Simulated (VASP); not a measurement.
# Relaxed cell of YSb: a test of cutoff and mesh

Aim: test the relaxed volume of YSb against cutoff and mesh. The starting structure is a measured crystal structure from the Crystallography Open Database.

Program: VASP 6.6.1. Level of theory: Kohn-Sham DFT with plane waves and PAW; PBEsol. Results are calculated unless marked as measured.

The database entry behind the starting cell differs from later determinations by our own check (about 0.5 % long), so it need not match the best structure at ambient conditions.

## 1. Starting point

It takes space group Fm-3m (No. 225, cubic). Conventional cell: a = 6.190 Å, b = 6.190 Å, c = 6.190 Å, α = 90.00°, β = 90.00°, γ = 90.00°. Sb has 6 Y at 3.10 Å nearest. Nearest to Y lie 6 Sb at 3.10 Å. Farther neighbours are not listed.

Structure file:

```cif
data_structure
_symmetry_space_group_name_H-M 'P 1'
_symmetry_Int_Tables_number 1
_cell_length_a 4.3770
_cell_length_b 4.3770
_cell_length_c 4.3770
_cell_angle_alpha 60.000
_cell_angle_beta 60.000
_cell_angle_gamma 60.000
_cell_volume 59.29
loop_
_atom_site_label
_atom_site_type_symbol
_atom_site_fract_x
_atom_site_fract_y
_atom_site_fract_z
_atom_site_occupancy
Sb1 Sb 0.00000 0.00000 0.00000 1
Y2 Y 0.50000 0.50000 0.50000 1
```

## 2. Reference relaxation

This run starts from the cell of an earlier relaxation, which isn't shown; the restart sets up the plane waves anew.

Input file INCAR:

```
SYSTEM = YSb
PREC = Accurate
ENCUT = 450
EDIFF = 1E-06
NELM = 100
ISMEAR = 0
SIGMA = 0.03
LREAL = .FALSE.
ALGO = Normal
GGA = PS
LORBIT = 11
LWAVE = .FALSE.
LCHARG = .FALSE.
KPAR = 2
IBRION = 2
NSW = 50
ISIF = 3
EDIFFG = -0.01
```

Input file POSCAR:

```
YSb
1.0
    0.0000000000      3.0593503487      3.0593503487
    3.0593503487      0.0000000000      3.0593503487
    3.0593503487      3.0593503487      0.0000000000
Sb Y
1 1
Direct
    0.0000000000      0.0000000000      0.0000000000
    0.5000000000      0.5000000000      0.5000000000
```

Input file KPOINTS:

```
Automatic mesh
0
Gamma
6 6 6
0 0 0
```

Potentials, in the order of the species: Sb and Y_sv (PBE family, release 64).

The run is started by

```
> mpirun -np 2 vasp_std
```

The log of the run:

```text
[banner, memory and clock lines left out]
running    2 mpi-ranks, on    1 nodes
 distrk:  each k-point on    1 cores,    2 groups
 distr:  one band on    1 cores,    1 groups

 POSCAR found type information on POSCAR SbY
 POSCAR found :  2 types and       2 ions
|                                                                             |
|               ----> ADVICE to this user running VASP <----                  |
|                                                                             |
|     You enforced a specific xc type in the INCAR file but a different       |
|     [... a line on the potential file left out ...]
|     I HOPE YOU KNOW WHAT YOU ARE DOING!                                     |
|                                                                             |

 LDA part: xc-table for (Slater+PW92), standard interpolation
 POSCAR, INCAR and KPOINTS ok, starting setup
 FFT: planning ... GRIDC
 FFT: planning ... GRID_SOFT
 FFT: planning ... GRID
 WAVECAR not read
 entering main loop
       N       E                     dE             d eps       ncg     rms          rms(c)
DAV:   1     0.450080832288E+02    0.45008E+02   -0.68022E+03   384   0.104E+03
DAV:   2    -0.103872269561E+02   -0.55395E+02   -0.52863E+02   448   0.213E+02
DAV:   3    -0.144807487591E+02   -0.40935E+01   -0.40562E+01   720   0.408E+01
DAV:   4    -0.145586368941E+02   -0.77888E-01   -0.77802E-01   480   0.567E+00
DAV:   5    -0.145611506568E+02   -0.25138E-02   -0.25136E-02   580   0.905E-01    0.264E+01
DAV:   6    -0.138476176850E+02    0.71353E+00   -0.13916E+00   440   0.669E+00    0.188E+01
DAV:   7    -0.138110369986E+02    0.36581E-01   -0.10816E+00   500   0.586E+00    0.347E+00
DAV:   8    -0.137761876747E+02    0.34849E-01   -0.40923E-01   440   0.391E+00    0.751E-01
DAV:   9    -0.137694944590E+02    0.66932E-02   -0.32949E-02   432   0.116E+00    0.370E-01
DAV:  10    -0.137694775583E+02    0.16901E-04   -0.94783E-04   528   0.269E-01    0.246E-01
DAV:  11    -0.137694666857E+02    0.10873E-04   -0.21515E-04   452   0.150E-01    0.912E-02
DAV:  12    -0.137694664419E+02    0.24384E-06   -0.20121E-05   476   0.423E-02    0.182E-02
DAV:  13    -0.137694651359E+02    0.13059E-05   -0.62476E-06   536   0.147E-02    0.846E-03
DAV:  14    -0.137694650798E+02    0.56123E-07   -0.72609E-07   288   0.601E-03
   1 F= -.13769465E+02 E0= -.13768835E+02  d E =-.137695E+02
 curvature:   0.00 expect dE= 0.000E+00 dE for cont linesearch  0.000E+00
 trial: gam= 0.00000 g(F)=  0.147E-64 g(S)=  0.248E-05 ort = 0.000E+00 (trialstep = 0.100E+01)
 search vector abs. value=  0.248E-05
 reached required accuracy - stopping structural energy minimisation
```

The job ended after 3.4 s (2 MPI ranks of Intel Xeon 6975P-C (Granite Rapids), shared host; peak memory 0.33 GiB; 6.1 s of CPU time).

The logs omit lines about the potential files and the build; timing stands in the text.

Parts of OUTCAR (step 2):

```text
ion  position               nearest neighbor table
   1  0.000  0.000  0.000-   2 3.06   2 3.06   2 3.06   2 3.06   2 3.06   2 3.06
   2  0.500  0.500  0.500-   1 3.06   1 3.06   1 3.06   1 3.06   1 3.06   1 3.06

  LATTYP: Found a face centered cubic cell.
 ALAT       =     6.1187006974

 Subroutine GETGRP returns: Found 48 space group operations
 (whereof 48 operations were pure point group operations)

The static configuration has the point symmetry O_h .

 Found     16 irreducible k-points:

   k-points           NKPTS =     16   k-points in BZ     NKDIM =     16   number of bands    NBANDS=     12

   dimension x,y,z NGX =    30 NGY =   30 NGZ =   30
   dimension x,y,z NGXF=    60 NGYF=   60 NGZF=   60

   ENCUT  =  450.0 eV  33.07 Ry    5.75 a.u.   7.48  7.48  7.48*2*pi/ulx,y,z

   NELECT =      16.0000    total number of electrons

 k-points in reciprocal lattice and weights: Automatic mesh
   0.00000000  0.00000000  0.00000000       0.005
   0.16666667  0.00000000  0.00000000       0.037
   0.33333333  0.00000000  0.00000000       0.037
   0.50000000  0.00000000  0.00000000       0.019
   0.16666667  0.16666667  0.00000000       0.028
   0.33333333  0.16666667  0.00000000       0.111
   0.50000000  0.16666667  0.00000000       0.111
  -0.33333333  0.16666667  0.00000000       0.111
  -0.16666667  0.16666667  0.00000000       0.056
[...]
-0.33333333  0.33333333  0.16666667       0.111
  -0.33333333  0.50000000  0.16666667       0.056

 average (electrostatic) potential at core
       1 -86.0912       2 -35.3062

 E-fermi :   5.0398

 k-point     1 :       0.0000    0.0000    0.0000
  band No.  band energies     occupation
      1     -37.3918      2.00000
      2     -17.3867      2.00000
      3     -17.3867      2.00000
      4     -17.3867      2.00000
      5      -4.7213      2.00000
      6       6.0784      0.00000
      7       6.0784      0.00000
      8       6.0784      0.00000
      9       6.3355      0.00000
     10       6.3355      0.00000
    ...

 k-point     2 :       0.1667    0.0000    0.0000
  band No.  band energies     occupation
    ...
      4     -17.3879      2.00000
      5      -4.4185      2.00000
      6       4.0351      2.00000
      7       4.7895      2.00000
      8       4.7895      2.00000
      9       6.7465      0.00000
     10       6.7465      0.00000
     11       6.9428      0.00000
     12       8.6652      0.00000

 k-point     3 :       0.3333    0.0000    0.0000
  band No.  band energies     occupation
    ...
      4     -17.3903      2.00000
      5      -3.6672      2.00000
      6       1.9210      2.00000
      7       3.7805      2.00000
      8       3.7805      2.00000
      9       7.4160      0.00000
     10       7.5821      0.00000
     11       7.5821      0.00000
     12      10.4573      0.00000

  Total       -0.0058497     -0.0058497     -0.0058497     -0.0000000     -0.0000000      0.0000000
  in kB       -0.1636536     -0.1636536     -0.1636536     -0.0000000     -0.0000000      0.0000000
  external PRESSURE =      -0.1636536 kB  Pullay stress =       0.0000000 kB

  energy-cutoff  :      450.00
  volume of cell :       57.27
      direct lattice vectors                 reciprocal lattice vectors
     0.000000000  3.059350349  3.059350349    -0.163433390  0.163433390  0.163433390
     3.059350349  0.000000000  3.059350349     0.163433390 -0.163433390  0.163433390
     3.059350349  3.059350349  0.000000000     0.163433390  0.163433390 -0.163433390

 POSITION                                       TOTAL-FORCE (eV/Angst)
 -----------------------------------------------------------------------------------
      0.00000      0.00000      0.00000         0.000000      0.000000      0.000000
      3.05935      3.05935      3.05935         0.000000     -0.000000      0.000000
 -----------------------------------------------------------------------------------
    total drift:                                0.000000     -0.000000      0.000000

  FREE ENERGIE OF THE ION-ELECTRON SYSTEM (eV)
  ---------------------------------------------------
  free  energy   TOTEN  =       -13.7694650798 eV

  energy  without entropy=      -13.7682044537  energy(sigma->0) =      -13.76883477

 reached required accuracy - stopping structural energy minimisation

 total charge
# of ion       s       p       d       f       tot
--------------------------------------------------
    1        1.118   1.456   0.014   0.000   2.589
    2        2.170   6.317   0.981   0.029   9.497
--------------------------------------------------
tot          3.289   7.773   0.996   0.029  12.086

[... 3 further parts left out ...]
```

CONTCAR:

```
YSb
   1.00000000000000
     0.0000000000000000    3.0593503487000002    3.0593503487000002
     3.0593503487000002    0.0000000000000000    3.0593503487000002
     3.0593503487000002    3.0593503487000002    0.0000000000000000
  Sb              Y
     1     1
Direct
     0.0000000000000000    0.0000000000000000    0.0000000000000000
     0.5000000000000000    0.5000000000000000    0.5000000000000000
```

The run shows no gap at this level; if that holds and bands cross the Fermi level widely, this k-mesh is coarse for it. The PAW data sets were made with PBE, which is usual practice but a small mismatch for other functionals. The run keeps the 48 symmetry operations of its start, so it cannot find a distortion of lower symmetry.

The reference relaxation ends at 28.634 Å³ an atom.

## 3. Relaxation with a cutoff of 200 eV

Against step 2 the input has ENCUT = 200. This run starts from the cell of an earlier relaxation, which isn't shown; the restart sets up the plane waves anew.

Changes to INCAR since step 2:

```diff
@@ -2,3 +2,3 @@
 PREC = Accurate
-ENCUT = 450
+ENCUT = 200
 EDIFF = 1E-06
```

Input file POSCAR:

```
YSb
1.0
    0.0000000000      3.0552976205      3.0552976205
    3.0552976205      0.0000000000      3.0552976205
    3.0552976205      3.0552976205      0.0000000000
Sb Y
1 1
Direct
    0.0000000000      0.0000000000      0.0000000000
    0.5000000000      0.5000000000      0.5000000000
```

KPOINTS is that of step 2.

The run is started by

```
> mpirun -np 2 vasp_std
```

The log of the run:

```text
[banner, memory and clock lines left out]
running    2 mpi-ranks, on    1 nodes
[...]
[... a notice as in an earlier step ...]

 LDA part: xc-table for (Slater+PW92), standard interpolation
 POSCAR, INCAR and KPOINTS ok, starting setup
[...]
entering main loop
       N       E                     dE             d eps       ncg     rms          rms(c)
DAV:   1     0.227144767970E+02    0.22714E+02   -0.45926E+03   392   0.591E+02
DAV:   2    -0.123669395377E+02   -0.35081E+02   -0.33653E+02   572   0.141E+02
DAV:   3    -0.145103930922E+02   -0.21435E+01   -0.21294E+01   572   0.268E+01
DAV:   4    -0.145553361974E+02   -0.44943E-01   -0.44920E-01   552   0.368E+00
[...]
DAV:  13    -0.137657625253E+02    0.24046E-05   -0.82906E-06   480   0.210E-02    0.313E-02
DAV:  14    -0.137657644814E+02   -0.19561E-05   -0.17589E-06   412   0.813E-03    0.398E-03
DAV:  15    -0.137657648394E+02   -0.35804E-06   -0.17804E-07   248   0.295E-03
   1 F= -.13765765E+02 E0= -.13765163E+02  d E =-.137658E+02
[...]
N       E                     dE             d eps       ncg     rms          rms(c)
DAV:   1    -0.137659722171E+02   -0.20774E-03   -0.43869E-03   448   0.501E-01    0.108E-01
DAV:   2    -0.137658241256E+02    0.14809E-03   -0.45571E-04   468   0.167E-01    0.581E-02
DAV:   3    -0.137657633753E+02    0.60750E-04   -0.28869E-04   588   0.101E-01    0.522E-02
DAV:   4    -0.137657654684E+02   -0.20931E-05   -0.12501E-05   448   0.289E-02    0.231E-02
DAV:   5    -0.137657729880E+02   -0.75196E-05   -0.11378E-05   672   0.143E-02    0.508E-03
DAV:   6    -0.137657723114E+02    0.67659E-06   -0.49654E-07   300   0.490E-03
   2 F= -.13765772E+02 E0= -.13765184E+02  d E =-.747201E-05
 trial-energy change:   -0.000007  1 .order   -0.000007   -0.000036    0.000022
 step:   0.6132(harm=  0.6132)  dis= 0.00000  next Energy=   -13.765776 (dE=-0.109E-04)
 reached required accuracy - stopping structural energy minimisation
```

The job ended after 2 s (2 MPI ranks; peak memory 0.24 GiB; 3.1 s of CPU time).

OUTCAR, selected parts (step 3):

```text
  Total        0.0139873      0.0139873      0.0139873      0.0000000     -0.0000000      0.0000000
  in kB        0.3935046      0.3935046      0.3935046      0.0000000     -0.0000000      0.0000000
  external PRESSURE =       0.3935046 kB  Pullay stress =       0.0000000 kB

 POSITION                                       TOTAL-FORCE (eV/Angst)
 -----------------------------------------------------------------------------------
      6.10733      3.05366      3.05366         0.000000     -0.000000      0.000000
      3.05366      3.05366      3.05366        -0.000000      0.000000     -0.000000
 -----------------------------------------------------------------------------------
    total drift:                                0.000000      0.000000      0.000000

  FREE ENERGIE OF THE ION-ELECTRON SYSTEM (eV)
  ---------------------------------------------------
  free  energy   TOTEN  =       -13.7657723114 eV

  energy  without entropy=      -13.7645952792  energy(sigma->0) =      -13.76518380

[... 2 parts as in an earlier step ...]

[... 2 further parts left out ...]
[key lines of the parts left out:]
E-fermi :   5.0867
```

With a cutoff of 200 eV the cell ends at 28.475 Å³ an atom, -0.56 % from the reference.

## 4. Relaxation with a 3×3×3 mesh

Against step 2 the input has a 3×3×3 mesh.

Changes to INCAR since step 3:

```diff
@@ -2,3 +2,3 @@
 PREC = Accurate
-ENCUT = 200
+ENCUT = 450
 EDIFF = 1E-06
```

Input file POSCAR:

```
YSb
1.0
    0.0000000000      3.0950000000      3.0950000000
    3.0950000000      0.0000000000      3.0950000000
    3.0950000000      3.0950000000      0.0000000000
Sb Y
1 1
Direct
    0.0000000000      0.0000000000      0.0000000000
    0.5000000000      0.5000000000      0.5000000000
```

Input file KPOINTS:

```
Automatic mesh
0
Gamma
3 3 3
0 0 0
```

The run is started by

```
> mpirun -np 2 vasp_std
```

The log of the run:

```text
[... set-up lines as in an earlier step ...]
 entering main loop
       N       E                     dE             d eps       ncg     rms          rms(c)
DAV:   1     0.520272367617E+02    0.52027E+02   -0.66232E+03    96   0.103E+03
DAV:   2    -0.101132097876E+02   -0.62140E+02   -0.59851E+02   116   0.229E+02
DAV:   3    -0.141969956426E+02   -0.40838E+01   -0.40534E+01   176   0.434E+01
DAV:   4    -0.143454821348E+02   -0.14849E+00   -0.14845E+00   136   0.654E+00
[...]
DAV:  11    -0.135648105063E+02    0.56444E-04   -0.33662E-04   124   0.125E-01    0.702E-02
DAV:  12    -0.135648123455E+02   -0.18391E-05   -0.11063E-05   116   0.283E-02    0.908E-03
DAV:  13    -0.135648120328E+02    0.31262E-06   -0.20463E-06   116   0.751E-03
   1 F= -.13564812E+02 E0= -.13562931E+02  d E =-.135648E+02
[...]
N       E                     dE             d eps       ncg     rms          rms(c)
DAV:   1    -0.137590153989E+02   -0.19420E+00   -0.41678E+00   116   0.155E+01    0.322E+00
[...]
DAV:   9    -0.135694045445E+02    0.79594E-06   -0.29546E-06   108   0.151E-02
   2 F= -.13569405E+02 E0= -.13567524E+02  d E =-.459251E-02
 trial-energy change:   -0.004593  1 .order   -0.003961   -0.032075    0.024152
 step:   0.5868(harm=  0.5704)  dis= 0.00000  next Energy=   -13.574350 (dE=-0.954E-02)
[...]
N       E                     dE             d eps       ncg     rms          rms(c)
DAV:   1    -0.136049519282E+02   -0.35547E-01   -0.68771E-01   112   0.637E+00    0.128E+00
DAV:   2    -0.135826154298E+02    0.22336E-01   -0.79127E-02   120   0.223E+00    0.775E-01
DAV:   3    -0.135730630686E+02    0.95524E-02   -0.41222E-02   148   0.131E+00    0.708E-01
DAV:   4    -0.135741201273E+02   -0.10571E-02   -0.30811E-03   100   0.492E-01    0.292E-01
DAV:   5    -0.135743293784E+02   -0.20925E-03   -0.26967E-03   168   0.250E-01    0.506E-02
DAV:   6    -0.135743748222E+02   -0.45444E-04   -0.68866E-05   112   0.581E-02    0.351E-02
DAV:   7    -0.135743953314E+02   -0.20509E-04   -0.30909E-05   152   0.258E-02    0.149E-02
DAV:   8    -0.135743955841E+02   -0.25269E-06   -0.63142E-06   100   0.222E-02
   3 F= -.13574396E+02 E0= -.13572515E+02  d E =-.958355E-02
[...]
reached required accuracy - stopping structural energy minimisation
```

Wall time 4.4 s (2 MPI ranks); peak memory 0.32 GiB; 8 s of CPU time.

Parts of OUTCAR (step 4):

```text
  Total        0.0040890      0.0040890      0.0040890      0.0000000      0.0000000      0.0000000
  in kB        0.1136708      0.1136708      0.1136708      0.0000000      0.0000000      0.0000000
  external PRESSURE =       0.1136708 kB  Pullay stress =       0.0000000 kB

 POSITION                                       TOTAL-FORCE (eV/Angst)
 -----------------------------------------------------------------------------------
      0.00000      0.00000      0.00000         0.000000     -0.000000     -0.000000
      3.06584      3.06584      3.06584        -0.000000      0.000000      0.000000
 -----------------------------------------------------------------------------------
    total drift:                                0.000000     -0.000000      0.000000

  FREE ENERGIE OF THE ION-ELECTRON SYSTEM (eV)
  ---------------------------------------------------
  free  energy   TOTEN  =       -13.5743955841 eV

  energy  without entropy=      -13.5706343202  energy(sigma->0) =      -13.57251495

[... 1 part as in an earlier step ...]

[... 3 further parts left out ...]
[key lines of the parts left out:]
E-fermi :   4.9925
```

With a 3×3×3 mesh the cell ends at 28.817 Å³ an atom, +0.64 % from the reference.

(Part 1 of 2 ends here.)

[Lines on the potential files, build, host, timing and source positions are cut from VASP's logs without a mark.]

[Logs are printed without paths, hosts, clocks, repeated set-up lines and the standing remarks that a program may print on its own settings, such as how far it seeks lower states.]

[Hosts, paths, dates, database ids (printed as entryN), source tags and the programs' standing remarks are cut or masked in the printed files.]
